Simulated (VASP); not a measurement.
# Bi4Ir (Im-3m) in VASP: notebook

Bi4Ir is run at these levels: PBE; tasks: single point, relaxation of cell and atoms.

Everything below comes from runs of VASP 6.6.1. Logs are shortened: lines on timing, memory, paths and dates and some standing lists are left out, and cuts for length are marked.

### 1 The cell of the first run

Symmetry: Im-3m, No. 229, cubic system. The conventional cell has a = 6.757 Å, b = 6.757 Å, c = 6.757 Å, α = 90.00°, β = 90.00°, γ = 90.00°. Within 3.9 Å of Bi (site symmetry -3m) lie 2 Ir at 2.93 Å and 6 Bi at 3.38 Å. Ir (site symmetry m-3m) has 8 Bi at 2.93 Å within 3.9 Å.

The cell was generated, and may not be a known phase.

### 2 Single point, PBE

INCAR

```
  ALGO = Normal
  EDIFF = 1E-7
  ENCUT = 520
  GGA = PE
  ISIF = 2
  ISMEAR = 0
  LASPH = T
  LCHARG = F
  LREAL = F
  LWAVE = F
  NBANDS = 42
  NELM = 100
  PREC = Accurate
  SIGMA = 0.1
```

KPOINTS

```
k-points
0
Gamma
  8 8 8
```

POSCAR

```
Bi4Ir
1.0
   -3.3783557352      3.3783557352      3.3783557352
    3.3783557352     -3.3783557352      3.3783557352
    3.3783557352      3.3783557352     -3.3783557352
Bi Ir
4 1
Direct
    0.0000000000      0.0000000000      0.5000000000
    0.0000000000      0.5000000000      0.0000000000
    0.5000000000      0.0000000000      0.0000000000
    0.5000000000      0.5000000000      0.5000000000
    0.0000000000      0.0000000000      0.0000000000
```

Potentials or basis: VASP PAW PBE potentials, release 64 (Bi_d, Ir).

Command:

```console
$ cat potpaw_PBE.64/Bi_d/POTCAR potpaw_PBE.64/Ir/POTCAR > POTCAR
$ mpirun -np 1 vasp_std > vasp.out
```

OUTCAR:

```text
EDIFF = 1E-7
   ENCUT = 520
   GGA = PE
   ISIF = 2
   ISMEAR = 0
   LASPH = T
   LREAL = F
   NELM = 100
   PREC = Accurate

 ion  position               nearest neighbor table
   1  0.000  0.000  0.500-   5 2.93   5 2.93   4 3.38   2 3.38   3 3.38   2 3.38   3 3.38   4 3.38

   2  0.000  0.500  0.000-   5 2.93   5 2.93   4 3.38   1 3.38   3 3.38   1 3.38   4 3.38   3 3.38

   3  0.500  0.000  0.000-   5 2.93   5 2.93   4 3.38   1 3.38   4 3.38   2 3.38   1 3.38   2 3.38

   4  0.500  0.500  0.500-   5 2.93   5 2.93   3 3.38   1 3.38   3 3.38   2 3.38   1 3.38   2 3.38

   5  0.000  0.000  0.000-   1 2.93   2 2.93   3 2.93   4 2.93   1 2.93   2 2.93   3 2.93   4 2.93

  LATTYP: Found a body centered cubic cell.
 ALAT       =     6.7567114704

  Lattice vectors:

 A1 = (  -3.3783557352,   3.3783557352,   3.3783557352)
 A2 = (   3.3783557352,  -3.3783557352,   3.3783557352)
 A3 = (   3.3783557352,   3.3783557352,  -3.3783557352)

Analysis of symmetry for initial positions (statically):
=====================================================================
 Subroutine PRICEL returns:
 Original cell was already a primitive cell.

 Routine SETGRP: Setting up the symmetry group for a
 body centered cubic supercell.

 Subroutine GETGRP returns: Found 48 space group operations
 (whereof 48 operations were pure point group operations)
 out of a pool of 48 trial point group operations.

The static configuration has the point symmetry O_h .

Analysis of symmetry for dynamics (positions and initial velocities):
=====================================================================
 Subroutine PRICEL returns:
 Original cell was already a primitive cell.

 Routine SETGRP: Setting up the symmetry group for a
 body centered cubic supercell.

 Subroutine GETGRP returns: Found 48 space group operations
 (whereof 48 operations were pure point group operations)
 out of a pool of 48 trial point group operations.

The dynamic configuration has the point symmetry O_h .

 Subroutine INISYM returns: Found 48 space group operations
 (whereof 48 operations are pure point group operations),
 and found     1 'primitive' translations

----------------------------------------------------------------------------------------

                                     Primitive cell
[... 96 lines left out ...]
   NELM   =    100;   NELMIN=  2; NELMDL= -5     # of ELM steps
   EDIFF  = 0.1E-06   stopping-criterion for ELM
   LREAL  =      F    real-space projection
   EDIFFG = 0.1E-05   stopping-criterion for IOM
   NSW    =      0    number of steps for IOM
   IBRION =     -1    ionic relax: 0-MD 1-quasi-New 2-CG
   NFREE  =      0    steps in history (QN), initial steepest desc. (CG)
   ISIF   =      2    stress and relaxation
   ISYM   =      2    0-nonsym 1-usesym 2-fastsym
   POTIM  = 0.5000    time-step for ionic-motion
   TEBEG  =    0.0;   TEEND  =   0.0 temperature during run
   PSTRESS=    0.0 pullay stress
   NELECT =      69.0000    total number of electrons
   NUPDOWN=      -1.0000    fix difference up-down
   EMIN   =  10.00;   EMAX   =-10.00  energy-range for DOS
   EFERMI =   0.00;   METHOD = LEGACY
   ISMEAR =     0;   SIGMA  =   0.10  broadening in eV -4-tet -1-fermi 0-gaus
   EFERMI_NEDOS =   21; number of points for ismear=-14 and -15
   IALGO  =     38    algorithm
   IMIX   =      4    mixing-type and parameters
     AMIX     =   0.40;   BMIX     =  1.00
     AMIX_MAG =   1.60;   BMIX_MAG =  1.00
  volume/ion in A,a.u.               =      30.85       208.16
  Fermi-wavevector in a.u.,A,eV,Ry     =   1.252081  2.366090 21.329952  1.567707
  Thomas-Fermi vector in A             =   2.385998
   LORBIT       =      0    0 simple, 1 ext, 2 COOP (PROOUT), +10 PAW based schemes
   GGA     = PE    functional components
   LHFCALC =     F    Hartree Fock is set to
   AEXX    =    0.0000 exact exchange contribution
   IVDW    =     0    specifies the selected vdW correction
   LEPSILON=     F    determine dielectric tensor
   LRPA    =     F    only Hartree local field effects (RPA)
 non-spin polarized calculation
 Gauss-broadening in eV      SIGMA  =   0.10
  energy-cutoff  :      520.00
  volume of cell :      154.23
 maximum number of plane-waves:      4196
 NGX is ok and might be reduce to    48
   NGX = 21   NGY = 21   NGZ = 21

 number of electron      68.9999973 magnetization

 Free energy of the ion-electron system (eV)
  ---------------------------------------------------
  ext. energy  EPLUGINS =         0.00000000
  ---------------------------------------------------
  free energy    TOTEN  =       -22.79061825 eV

  energy without entropy =      -22.77078423  energy(sigma->0) =      -22.78070124

 E-fermi :   6.5642     XC(G=0): -10.0087

 val. band max:        6.5294310951   @ k =  -0.3750   0.3750   0.3750
 cond. band min:       6.5708288048   @ k =   0.5000   0.5000   0.1250
 fundamental gap:      0.0413977097
 Fermi energy:         6.5642459009

 k-point     1 :       0.0000    0.0000    0.0000
  band No.  band energies     occupation
      1     -16.3196      2.00000
      2     -16.3196      2.00000
      3     -16.2274      2.00000
      4     -16.2274      2.00000
      5     -16.2248      2.00000
      6     -16.2172      2.00000
[... 1069 lines left out ...]
     41      10.8887      0.00000
     42      12.1196      0.00000

 [... further k-points ...]

------------------------ aborting loop because EDIFF is reached ----------------------------------------

  FORCE on cell =-STRESS in cart. coord.  units (eV):
  Direction    XX          YY          ZZ          XY          YZ          ZX
  --------------------------------------------------------------------------------------
  -------------------------------------------------------------------------------------
  Total       -0.0274391     -0.0274391     -0.0274391      0.0000000     -0.0000000      0.0000000
  in kB       -0.2850390     -0.2850390     -0.2850390      0.0000000     -0.0000000      0.0000000
  external PRESSURE =      -0.2850390 kB  Pullay stress =       0.0000000 kB

 VOLUME and BASIS-vectors are now :
 -----------------------------------------------------------------------------
  energy-cutoff  :      520.00
  volume of cell :      154.23
      direct lattice vectors                 reciprocal lattice vectors
    -3.378355735  3.378355735  3.378355735     0.000000000  0.148000992  0.148000992
     3.378355735 -3.378355735  3.378355735     0.148000992  0.000000000  0.148000992
     3.378355735  3.378355735 -3.378355735     0.148000992  0.148000992  0.000000000

 POSITION                                       TOTAL-FORCE (eV/Angst)
 -----------------------------------------------------------------------------------
      1.68918      1.68918     -1.68918        -0.000000      0.000000     -0.000000
      1.68918     -1.68918      1.68918        -0.000000      0.000000      0.000000
     -1.68918      1.68918      1.68918         0.000000     -0.000000     -0.000000
      1.68918      1.68918      1.68918         0.000000     -0.000000     -0.000000
      0.00000      0.00000      0.00000         0.000000      0.000000     -0.000000
 -----------------------------------------------------------------------------------
    total drift:                                0.000000      0.000000     -0.000000

  FREE ENERGIE OF THE ION-ELECTRON SYSTEM (eV)
  ---------------------------------------------------
  free  energy   TOTEN  =       -22.7906182490 eV

  energy  without entropy=      -22.7707842277  energy(sigma->0) =      -22.78070124
```

OSZICAR:

```text
N       E                     dE             d eps       ncg     rms          rms(c)
DAV:   1     0.862145895896E+03    0.86215E+03   -0.34652E+04  2438   0.195E+03
DAV:   2     0.780844865573E+02   -0.78406E+03   -0.76907E+03  2436   0.569E+02
DAV:   3    -0.181495938624E+02   -0.96234E+02   -0.94471E+02  2836   0.215E+02
DAV:   4    -0.228980097514E+02   -0.47484E+01   -0.46992E+01  2804   0.502E+01
DAV:   5    -0.231111016291E+02   -0.21309E+00   -0.21298E+00  3232   0.966E+00    0.616E+00
DAV:   6    -0.229224513877E+02    0.18865E+00   -0.13016E+00  3052   0.633E+00    0.458E+00
DAV:   7    -0.228263674207E+02    0.96084E-01   -0.71008E-01  2910   0.488E+00    0.206E+00
DAV:   8    -0.227893231244E+02    0.37044E-01   -0.16308E-01  2652   0.212E+00    0.314E-01
DAV:   9    -0.227906732687E+02   -0.13501E-02   -0.20279E-02  2718   0.927E-01    0.141E-01
DAV:  10    -0.227906591872E+02    0.14082E-04   -0.22763E-03  2768   0.441E-01    0.534E-02
DAV:  11    -0.227906204778E+02    0.38709E-04   -0.30554E-04  2840   0.171E-01    0.276E-02
DAV:  12    -0.227906206425E+02   -0.16464E-06   -0.49665E-05  3736   0.499E-02    0.793E-03
DAV:  13    -0.227906199288E+02    0.71373E-06   -0.28142E-06  2724   0.115E-02    0.481E-03
DAV:  14    -0.227906179613E+02    0.19674E-05   -0.13046E-06  2740   0.978E-03    0.993E-04
DAV:  15    -0.227906181315E+02   -0.17013E-06   -0.86734E-08  1418   0.220E-03    0.540E-04
DAV:  16    -0.227906182685E+02   -0.13704E-06   -0.26004E-08  1356   0.140E-03    0.150E-04
DAV:  17    -0.227906182490E+02    0.19534E-07   -0.72578E-09  1338   0.903E-04
   1 F= -.22790618E+02 E0= -.22780701E+02  d E =-.198340E-01
```

stdout:

```text
POSCAR found type information on POSCAR BiIr
 POSCAR found :  2 types and       5 ions
 scaLAPACK will be used
 LDA part: xc-table for (Slater+PW92), standard interpolation
 POSCAR, INCAR and KPOINTS ok, starting setup
 FFT: planning ... GRIDC
 FFT: planning ... GRID_SOFT
 FFT: planning ... GRID
 WAVECAR not read
 entering main loop
```

Run time: 3.4 min. Hardware: 1 thread of AMD EPYC 7R13 (Zen 3), shared host; peak memory 0.38 GiB.

Results:

- Free energy: -22.7906 eV
- Pressure: 0.0 GPa
- Band gap on the k mesh: zero (an odd number of electrons rules out a gap without spin polarisation)

Caveat: spin-orbit coupling is left out, which moves the levels of the heavy elements.

### 3 Relaxation of cell and atoms, PBE

INCAR

```
SYSTEM = Bi4Ir
PREC = Accurate
ENCUT = 600
EDIFF = 1E-6
ISMEAR = 0
SIGMA = 0.1
LREAL = .FALSE.
LASPH = .TRUE.
NELM = 100
ALGO = Normal
ISIF = 3
LWAVE = .FALSE.
LCHARG = .FALSE.
GGA = PE
IBRION = 2
NSW = 100
EDIFFG = -0.01
```

KPOINTS

```
Automatic mesh
0
G
  8 8 8
  0 0 0
```

POSCAR, as its differences from that of step 2:

```diff
@@ -2,5 +2,5 @@
 1.0
-   -3.3783557352      3.3783557352      3.3783557352
-    3.3783557352     -3.3783557352      3.3783557352
-    3.3783557352      3.3783557352     -3.3783557352
+   -3.3797979140      3.3797979140      3.3797979140
+    3.3797979140     -3.3797979140      3.3797979140
+    3.3797979140      3.3797979140     -3.3797979140
 Bi Ir
```

Potentials or basis: VASP PAW PBE potentials, release 64 (Bi_d, Ir).

Command:

```console
$ cat potpaw_PBE.64/Bi_d/POTCAR potpaw_PBE.64/Ir/POTCAR > POTCAR
$ mpirun -np 1 vasp_std > vasp.out
```

Wall time 2.7 min (1 thread of AMD EPYC 7R13 (Zen 3), shared host); peak memory 0.4 GiB.

It converged, with:

```yaml
Free_energy: -22.7908 eV
Pressure_after_relaxing: 0.0 GPa
Band_gap_on_the_k_mesh: zero (an odd number of electrons rules out a gap without spin polarisation)
```

Final structure:
```
Bi Ir
1.0
    -3.37980    3.37980    3.37980
     3.37980   -3.37980    3.37980
     3.37980    3.37980   -3.37980
Bi Ir
4 1
Direct
  0.00000 0.00000 0.50000
  0.00000 0.50000 0.00000
  0.50000 0.00000 0.00000
  0.50000 0.50000 0.50000
  0.00000 0.00000 0.00000
```

Levels at points of the mesh, in eV from the Fermi level:
| k point | band 31 | band 32 | band 33 | band 34 | band 35 | band 36 | band 37 | band 38 | band 39 | band 40 |
| --- | --- | --- | --- | --- | --- | --- | --- | --- | --- | --- |
| (0.00, 0.00, 0.00) | -1.78 | -1.78 | -0.90 | -0.90 | -0.90 | -0.08 | 2.41 | 2.41 | 2.41 | 3.39 |
| (0.50, 0.00, 0.00) | -1.18 | -0.94 | -0.77 | -0.33 | -0.06 | 0.31 | 0.59 | 0.60 | 2.42 | 3.76 |
| (0.50, 0.50, 0.50) | -0.86 | -0.86 | 0.48 | 0.48 | 0.48 | 4.24 | 4.24 | 4.24 | 4.48 | 4.48 |

Caveat: the relaxation stopped at its first step, so nothing moved; spin-orbit coupling is left out, which moves the levels of the heavy elements.

The gap in the log of VASP goes by the Fermi energy; the results here count the filled bands.